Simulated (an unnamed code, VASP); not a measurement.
# TiO2: VASP beside the unnamed code

Wanted: the spread between two codes on one cell, functional and k mesh. The cell is taken from a series of runs on this material, whose earlier steps may have relaxed, scaled, displaced or heated it; both programs get it as it stands.

Main program and level: unnamed code; plane waves, with VASP 6.6.1 beside it; PBEsol.

### 1. Starting point

The structure is cubic, space group Fd-3m (No. 227). Conventional cell: a = 8.327 Å, b = 8.327 Å, c = 8.327 Å, α = 90.00°, β = 90.00°, γ = 90.00°. Nearest to Ti lie 6 O at 1.96 Å. Nearest to O lie 3 Ti at 1.96 Å. Farther neighbours and most contacts between anions are not listed.

As a file:

```cif
data_structure
_symmetry_space_group_name_H-M 'P 1'
_symmetry_Int_Tables_number 1
_cell_length_a 5.8882
_cell_length_b 5.8882
_cell_length_c 5.8882
_cell_angle_alpha 60.000
_cell_angle_beta 60.000
_cell_angle_gamma 60.000
_cell_volume 144.36
loop_
_atom_site_label
_atom_site_type_symbol
_atom_site_fract_x
_atom_site_fract_y
_atom_site_fract_z
_atom_site_occupancy
Ti1 Ti 0.62500 0.62500 0.12500 1
Ti2 Ti 0.12500 0.62500 0.62500 1
Ti3 Ti 0.62500 0.12500 0.62500 1
Ti4 Ti 0.62500 0.62500 0.62500 1
O5 O 0.39041 0.39041 0.39041 1
O6 O 0.39041 0.82876 0.39041 1
O7 O 0.39041 0.39041 0.82876 1
O8 O 0.82876 0.39041 0.39041 1
O9 O 0.85959 0.85959 0.42124 1
O10 O 0.42124 0.85959 0.85959 1
O11 O 0.85959 0.42124 0.85959 1
O12 O 0.85959 0.85959 0.85959 1
```

### 2. VASP: relaxation of cell and atoms, PBEsol

The relaxed volume is the usual yardstick between codes: in a stiff, nearly cubic crystal its relative difference is about their pressure difference at one cell divided by the bulk modulus.

Lines of VASP's logs that name or quote its potential files are left out.

Input file INCAR:

```
SYSTEM = TiO2
PREC = Accurate
ENCUT = 600
EDIFF = 1E-07
NELM = 120
ISMEAR = 0
SIGMA = 0.01
LREAL = .FALSE.
ALGO = Normal
GGA = PS
NBANDS = 60
LASPH = .TRUE.
LORBIT = 11
LWAVE = .FALSE.
LCHARG = .FALSE.
ISIF = 3
IBRION = 2
NSW = 80
EDIFFG = -0.005
GGA_COMPAT = .FALSE.
NELMIN = 4
EFERMI = MIDGAP
KPAR = 2
```

Input file POSCAR:

```
TiO2
1.0
    0.0000000000      4.1636050000      4.1636050000
    4.1636050000      0.0000000000      4.1636050000
    4.1636050000      4.1636050000      0.0000000000
Ti O
4 8
Direct
    0.6250000901      0.6250000901      0.1249999700
    0.1249999700      0.6250000901      0.6250000901
    0.6250000901      0.1249999700      0.6250000901
    0.6250000901      0.6250000901      0.6250000901
    0.3904128754      0.3904128754      0.3904128754
    0.3904128754      0.8287616140      0.3904128754
    0.3904128754      0.3904128754      0.8287616140
    0.8287616140      0.3904128754      0.3904128754
    0.8595871847      0.8595871847      0.4212386862
    0.4212386862      0.8595871847      0.8595871847
    0.8595871847      0.4212386862      0.8595871847
    0.8595871847      0.8595871847      0.8595871847
```

Input file KPOINTS:

```
Automatic mesh
0
Gamma
6 6 6
0 0 0
```

Potentials, in the order of the species: Ti_sv and O (PBE family, release 64).

The run is started by

```sh
> mpirun -np 2 vasp_std
```

Numbers of over 12 decimals in the logs are rounded to 6 here.

Log:

```text
[banner, memory and clock lines left out]
running    2 mpi-ranks, on    1 nodes
 distrk:  each k-point on    1 cores,    2 groups
 distr:  one band on    1 cores,    1 groups

 POSCAR found type information on POSCAR TiO
 POSCAR found :  2 types and      12 ions
|                                                                             |
|               ----> ADVICE to this user running VASP <----                  |
|                                                                             |
|     You enforced a specific xc type in the INCAR file but a different       |
|     [... a line on the potential file left out ...]
|     I HOPE YOU KNOW WHAT YOU ARE DOING!                                     |
|                                                                             |

 LDA part: xc-table for (Slater+PW92), standard interpolation
 POSCAR, INCAR and KPOINTS ok, starting setup
 FFT: planning ... GRIDC
 FFT: planning ... GRID_SOFT
 FFT: planning ... GRID
 WAVECAR not read
 entering main loop
       N       E                     dE             d eps       ncg     rms          rms(c)
DAV:   1     0.158894733718E+04    0.15889E+04   -0.52075E+04  1984   0.205E+03
DAV:   2     0.188164758758E+03   -0.14008E+04   -0.13296E+04  1964   0.611E+02
DAV:   3    -0.115535902807E+03   -0.30370E+03   -0.29305E+03  2512   0.247E+02
DAV:   4    -0.139539219399E+03   -0.24003E+02   -0.23931E+02  2936   0.748E+01
DAV:   5    -0.141044036538E+03   -0.15048E+01   -0.15042E+01  2872   0.144E+01    0.448E+01
DAV:   6    -0.112720712371E+03    0.28323E+02   -0.20385E+02  2576   0.967E+01    0.191E+01
DAV:   7    -0.110967973015E+03    0.17527E+01   -0.39296E+01  2600   0.366E+01    0.128E+01
DAV:   8    -0.110596904741E+03    0.37107E+00   -0.83858E+00  2428   0.203E+01    0.519E+00
DAV:   9    -0.110309155041E+03    0.28775E+00   -0.18960E+00  2492   0.879E+00    0.148E+00
DAV:  10    -0.110325416621E+03   -0.16262E-01   -0.16674E-01  2388   0.269E+00    0.528E-01
DAV:  11    -0.110322318786E+03    0.30978E-02   -0.23323E-02  2060   0.874E-01    0.144E-01
DAV:  12    -0.110322602557E+03   -0.28377E-03   -0.23421E-03  2460   0.227E-01    0.995E-02
DAV:  13    -0.110322535535E+03    0.67022E-04   -0.38043E-04  2600   0.120E-01    0.317E-02
DAV:  14    -0.110322546050E+03   -0.10515E-04   -0.82639E-05  2540   0.545E-02    0.236E-02
DAV:  15    -0.110322544506E+03    0.15439E-05   -0.19866E-05  2464   0.316E-02    0.105E-02
DAV:  16    -0.110322544429E+03    0.76932E-07   -0.11385E-06  2468   0.598E-03    0.530E-03
DAV:  17    -0.110322544282E+03    0.14745E-06   -0.62516E-07  1704   0.437E-03    0.855E-04
DAV:  18    -0.110322544202E+03    0.79952E-07   -0.58218E-08   964   0.205E-03
   1 F= -.11032254E+03 E0= -.11032254E+03  d E =-.110323E+03
 curvature:   0.00 expect dE= 0.000E+00 dE for cont linesearch  0.000E+00
 trial: gam= 0.00000 g(F)=  0.103E-02 g(S)=  0.191E-02 ort = 0.000E+00 (trialstep = 0.100E+01)
 search vector abs. value=  0.293E-02
 bond charge predicted
       N       E                     dE             d eps       ncg     rms          rms(c)
DAV:   1    -0.110335004616E+03   -0.12460E-01   -0.72331E-01  2296   0.589E+00    0.115E+00
DAV:   2    -0.110323845659E+03    0.11159E-01   -0.49379E-02  2400   0.151E+00    0.494E-01
DAV:   3    -0.110321292092E+03    0.25536E-02   -0.21136E-02  1992   0.634E-01    0.150E-01
DAV:   4    -0.110321179620E+03    0.11247E-03   -0.41969E-03  2704   0.259E-01    0.987E-02
DAV:   5    -0.110321265421E+03   -0.85801E-04   -0.30129E-04  2412   0.108E-01    0.528E-02
DAV:   6    -0.110321376570E+03   -0.11115E-03   -0.96973E-05  3096   0.271E-02    0.453E-02
DAV:   7    -0.110321465719E+03   -0.89149E-04   -0.16890E-04  3188   0.460E-02    0.179E-02
DAV:   8    -0.110321467949E+03   -0.22296E-05   -0.18692E-05  2420   0.239E-02    0.179E-03
DAV:   9    -0.110321468211E+03   -0.26212E-06   -0.17141E-06  2468   0.575E-03    0.241E-03
DAV:  10    -0.110321468019E+03    0.19185E-06   -0.96146E-08  1096   0.210E-03    0.632E-04
DAV:  11    -0.110321468051E+03   -0.32273E-07   -0.23691E-08   960   0.939E-04
   2 F= -.11032147E+03 E0= -.11032147E+03  d E =0.107615E-02
 trial-energy change:    0.001076  1 .order    0.001076   -0.002934    0.005085
 step:   0.3659(harm=  0.3659)  dis= 0.00053  next Energy=  -110.323081 (dE=-0.537E-03)
 bond charge predicted
       N       E                     dE             d eps       ncg     rms          rms(c)
DAV:   1    -0.110328533374E+03   -0.70654E-02   -0.29090E-01  2296   0.372E+00    0.728E-01
DAV:   2    -0.110323994268E+03    0.45391E-02   -0.19636E-02  2392   0.947E-01    0.314E-01
DAV:   3    -0.110322956711E+03    0.10376E-02   -0.84436E-03  1988   0.405E-01    0.895E-02
DAV:   4    -0.110322941053E+03    0.15658E-04   -0.16487E-03  2808   0.153E-01    0.637E-02
DAV:   5    -0.110322981226E+03   -0.40173E-04   -0.10975E-04  2396   0.687E-02    0.334E-02
DAV:   6    -0.110323035202E+03   -0.53975E-04   -0.44726E-05  3096   0.188E-02    0.286E-02
DAV:   7    -0.110323076737E+03   -0.41535E-04   -0.58788E-05  3212   0.280E-02    0.117E-02
DAV:   8    -0.110323080965E+03   -0.42279E-05   -0.74191E-06  2440   0.155E-02    0.116E-03
DAV:   9    -0.110323080887E+03    0.77702E-07   -0.60752E-07  2044   0.394E-03
   3 F= -.11032308E+03 E0= -.11032308E+03  d E =-.536685E-03
 curvature:  -0.18 expect dE=-0.303E-05 dE for cont linesearch -0.600E-07
 trial: gam= 0.01622 g(F)=  0.846E-05 g(S)=  0.810E-05 ort =-0.310E-04 (trialstep = 0.873E+00)
 search vector abs. value=  0.163E-04
 reached required accuracy - stopping structural energy minimisation
```

From OUTCAR (step 2):

```text
ion  position               nearest neighbor table
   1  0.625  0.625  0.125-  12 1.96  11 1.96  10 1.96   8 1.96   6 1.96   5 1.96
   2  0.125  0.625  0.625-  12 1.96  11 1.96   9 1.96   7 1.96   6 1.96   5 1.96
   3  0.625  0.125  0.625-  12 1.96  10 1.96   9 1.96   8 1.96   7 1.96   5 1.96
   4  0.625  0.625  0.625-  10 1.96  11 1.96   9 1.96   6 1.96   7 1.96   8 1.96
   5  0.390  0.390  0.390-   1 1.96   2 1.96   3 1.96
   6  0.390  0.829  0.390-   1 1.96   2 1.96   4 1.96
   7  0.390  0.390  0.829-   2 1.96   3 1.96   4 1.96
   8  0.829  0.390  0.390-   1 1.96   3 1.96   4 1.96
   9  0.860  0.860  0.421-   4 1.96   3 1.96   2 1.96
  10  0.421  0.860  0.860-   4 1.96   3 1.96   1 1.96
  11  0.860  0.421  0.860-   4 1.96   2 1.96   1 1.96
  12  0.860  0.860  0.860-   1 1.96   2 1.96   3 1.96

  LATTYP: Found a face centered cubic cell.
 ALAT       =     8.3272100000

 Subroutine GETGRP returns: Found 48 space group operations
 (whereof 24 operations were pure point group operations)

The static configuration has the point symmetry T_d .
 The point group associated with its full space group is O_h .

 Found     16 irreducible k-points:

   k-points           NKPTS =     16   k-points in BZ     NKDIM =     16   number of bands    NBANDS=     60

   dimension x,y,z NGX =    48 NGY =   48 NGZ =   48
   dimension x,y,z NGXF=    96 NGYF=   96 NGZF=   96

   ENCUT  =  600.0 eV  44.10 Ry    6.64 a.u.  11.76 11.76 11.76*2*pi/ulx,y,z

   NELECT =      96.0000    total number of electrons

 k-points in reciprocal lattice and weights: Automatic mesh
   0.00000000  0.00000000  0.00000000       0.005
   0.16666667  0.00000000  0.00000000       0.037
   0.33333333  0.00000000  0.00000000       0.037
   0.50000000  0.00000000  0.00000000       0.019
   0.16666667  0.16666667  0.00000000       0.028
   0.33333333  0.16666667  0.00000000       0.111
   0.50000000  0.16666667  0.00000000       0.111
  -0.33333333  0.16666667  0.00000000       0.111
  -0.16666667  0.16666667  0.00000000       0.056
[...]
-0.33333333  0.33333333  0.16666667       0.111
  -0.33333333  0.50000000  0.16666667       0.056

 average (electrostatic) potential at core
       1 -77.7506       2 -77.7506       3 -77.7506       4 -77.7506       5 -71.1840
       6 -71.1839       7 -71.1839       8 -71.1839       9 -71.1840      10 -71.1840
      11 -71.1840      12 -71.1840

 E-fermi :   3.1700

 k-point     1 :       0.0000    0.0000    0.0000
  band No.  band energies     occupation
    ...
     44       1.3921      2.00000
     45       1.3921      2.00000
     46       2.2513      2.00000
     47       2.2513      2.00000
     48       2.2513      2.00000
     49       4.0513      0.00000
     50       4.0513      0.00000
     51       5.6605      0.00000
     52       5.6605      0.00000
     53       5.6605      0.00000
    ...

 k-point     2 :       0.1667    0.0000    0.0000
  band No.  band energies     occupation
    ...
     44       1.3980      2.00000
     45       1.4598      2.00000
     46       1.9835      2.00000
     47       2.2538      2.00000
     48       2.2538      2.00000
     49       4.2616      0.00000
     50       4.2616      0.00000
     51       5.7018      0.00000
     52       5.7018      0.00000
     53       5.7562      0.00000
    ...

 k-point     3 :       0.3333    0.0000    0.0000
  band No.  band energies     occupation
    ...
     44       1.5065      2.00000
     45       1.5065      2.00000
     46       1.5891      2.00000
     47       2.2647      2.00000
     48       2.2647      2.00000
     49       4.6491      0.00000
     50       4.6491      0.00000
     51       5.7983      0.00000
     52       5.7983      0.00000
     53       5.9312      0.00000
    ...

  Total       -0.0259231     -0.0259231     -0.0259231      0.0000000      0.0000000      0.0000000
  in kB       -0.2872084     -0.2872084     -0.2872084      0.0000000      0.0000000      0.0000000
  external PRESSURE =      -0.2872084 kB  Pullay stress =       0.0000000 kB

  energy-cutoff  :      600.00
  volume of cell :      144.61
      direct lattice vectors                 reciprocal lattice vectors
    -0.000000000  4.166039356  4.166039356    -0.120018069  0.120018069  0.120018069
     4.166039356  0.000000000  4.166039356     0.120018069 -0.120018069  0.120018069
     4.166039356  4.166039356  0.000000000     0.120018069  0.120018069 -0.120018069

 POSITION                                       TOTAL-FORCE (eV/Angst)
 -----------------------------------------------------------------------------------
      3.12453      3.12453      5.20755         0.000000      0.000000      0.000000
      5.20755      3.12453      3.12453         0.000000      0.000000      0.000000
      3.12453      5.20755      3.12453         0.000000      0.000000      0.000000
      5.20755      5.20755      5.20755         0.000000      0.000000      0.000000
      3.25242      3.25242      3.25242        -0.002703     -0.002703     -0.002703
      5.07966      3.25242      5.07966         0.002703     -0.002703      0.002703
      5.07966      5.07966      3.25242         0.002703      0.002703     -0.002703
      3.25242      5.07966      5.07966        -0.002703      0.002703      0.002703
      5.33544      5.33544      7.16268        -0.002703     -0.002703      0.002703
      7.16268      5.33544      5.33544         0.002703     -0.002703     -0.002703
      5.33544      7.16268      5.33544        -0.002703      0.002703     -0.002703
      7.16268      7.16268      7.16268         0.002703      0.002703      0.002703
 -----------------------------------------------------------------------------------
    total drift:                               -0.000329     -0.000329      0.002407

  FREE ENERGIE OF THE ION-ELECTRON SYSTEM (eV)
  ---------------------------------------------------
  free  energy   TOTEN  =      -110.3230808868 eV

  energy  without entropy=     -110.3230808868  energy(sigma->0) =     -110.32308089

 reached required accuracy - stopping structural energy minimisation

 total charge
# of ion       s       p       d       tot
------------------------------------------
    1        2.223   6.312   1.803  10.338
    2        2.223   6.312   1.803  10.338
    3        2.223   6.312   1.803  10.338
    4        2.223   6.312   1.803  10.338
    5        1.571   3.449   0.000   5.020
    6        1.571   3.449   0.000   5.020
    7        1.571   3.449   0.000   5.020
    8        1.571   3.449   0.000   5.020
    9        1.571   3.449   0.000   5.020
   10        1.571   3.449   0.000   5.020
   11        1.571   3.449   0.000   5.020
   12        1.571   3.449   0.000   5.020
--------------------------------------------------
tot         21.458  52.840   7.212  81.509

[... 3 further parts left out ...]
```

CONTCAR:

```
TiO2
   1.00000000000000
    -0.0000000000000000    4.1660393556447888    4.1660393556447888
     4.1660393556447888    0.0000000000000000    4.1660393556447888
     4.1660393556447888    4.1660393556447888    0.0000000000000000
  Ti              O
     4     8
Direct
     0.6250000901000021    0.6250000901000021    0.1249999699999975
     0.1249999699999975    0.6250000901000021    0.6250000901000021
     0.6250000901000021    0.1249999699999975    0.6250000901000021
     0.6250000901000021    0.6250000901000021    0.6250000901000021
     0.3903495394557752    0.3903495394557752    0.3903495394557752
     0.3903495394557752    0.8289516218326839    0.3903495394557752
     0.3903495394557752    0.3903495394557752    0.8289516218326839
     0.8289516218326839    0.3903495394557752    0.3903495394557752
     0.8596505206442245    0.8596505206442245    0.4210486783673161
     0.4210486783673161    0.8596505206442245    0.8596505206442245
     0.8596505206442245    0.4210486783673161    0.8596505206442245
     0.8596505206442245    0.8596505206442245    0.8596505206442245
```

The run keeps the 48 symmetry operations of its start, so it cannot find a distortion of lower symmetry.

(Continued in part 2 of 2.)

[Lines on the potential files, build, host, timing and source positions are cut from VASP's logs without a mark.]

[Logs are printed without paths, hosts, clocks, repeated set-up lines and the standing remarks that a program may print on its own settings, such as how far it seeks lower states.]

[Hosts, paths, dates, database ids (printed as entryN), source tags and the programs' standing remarks are cut or masked in the printed files.]

[VASP runs that did not converge can be left out without a line of their own.]
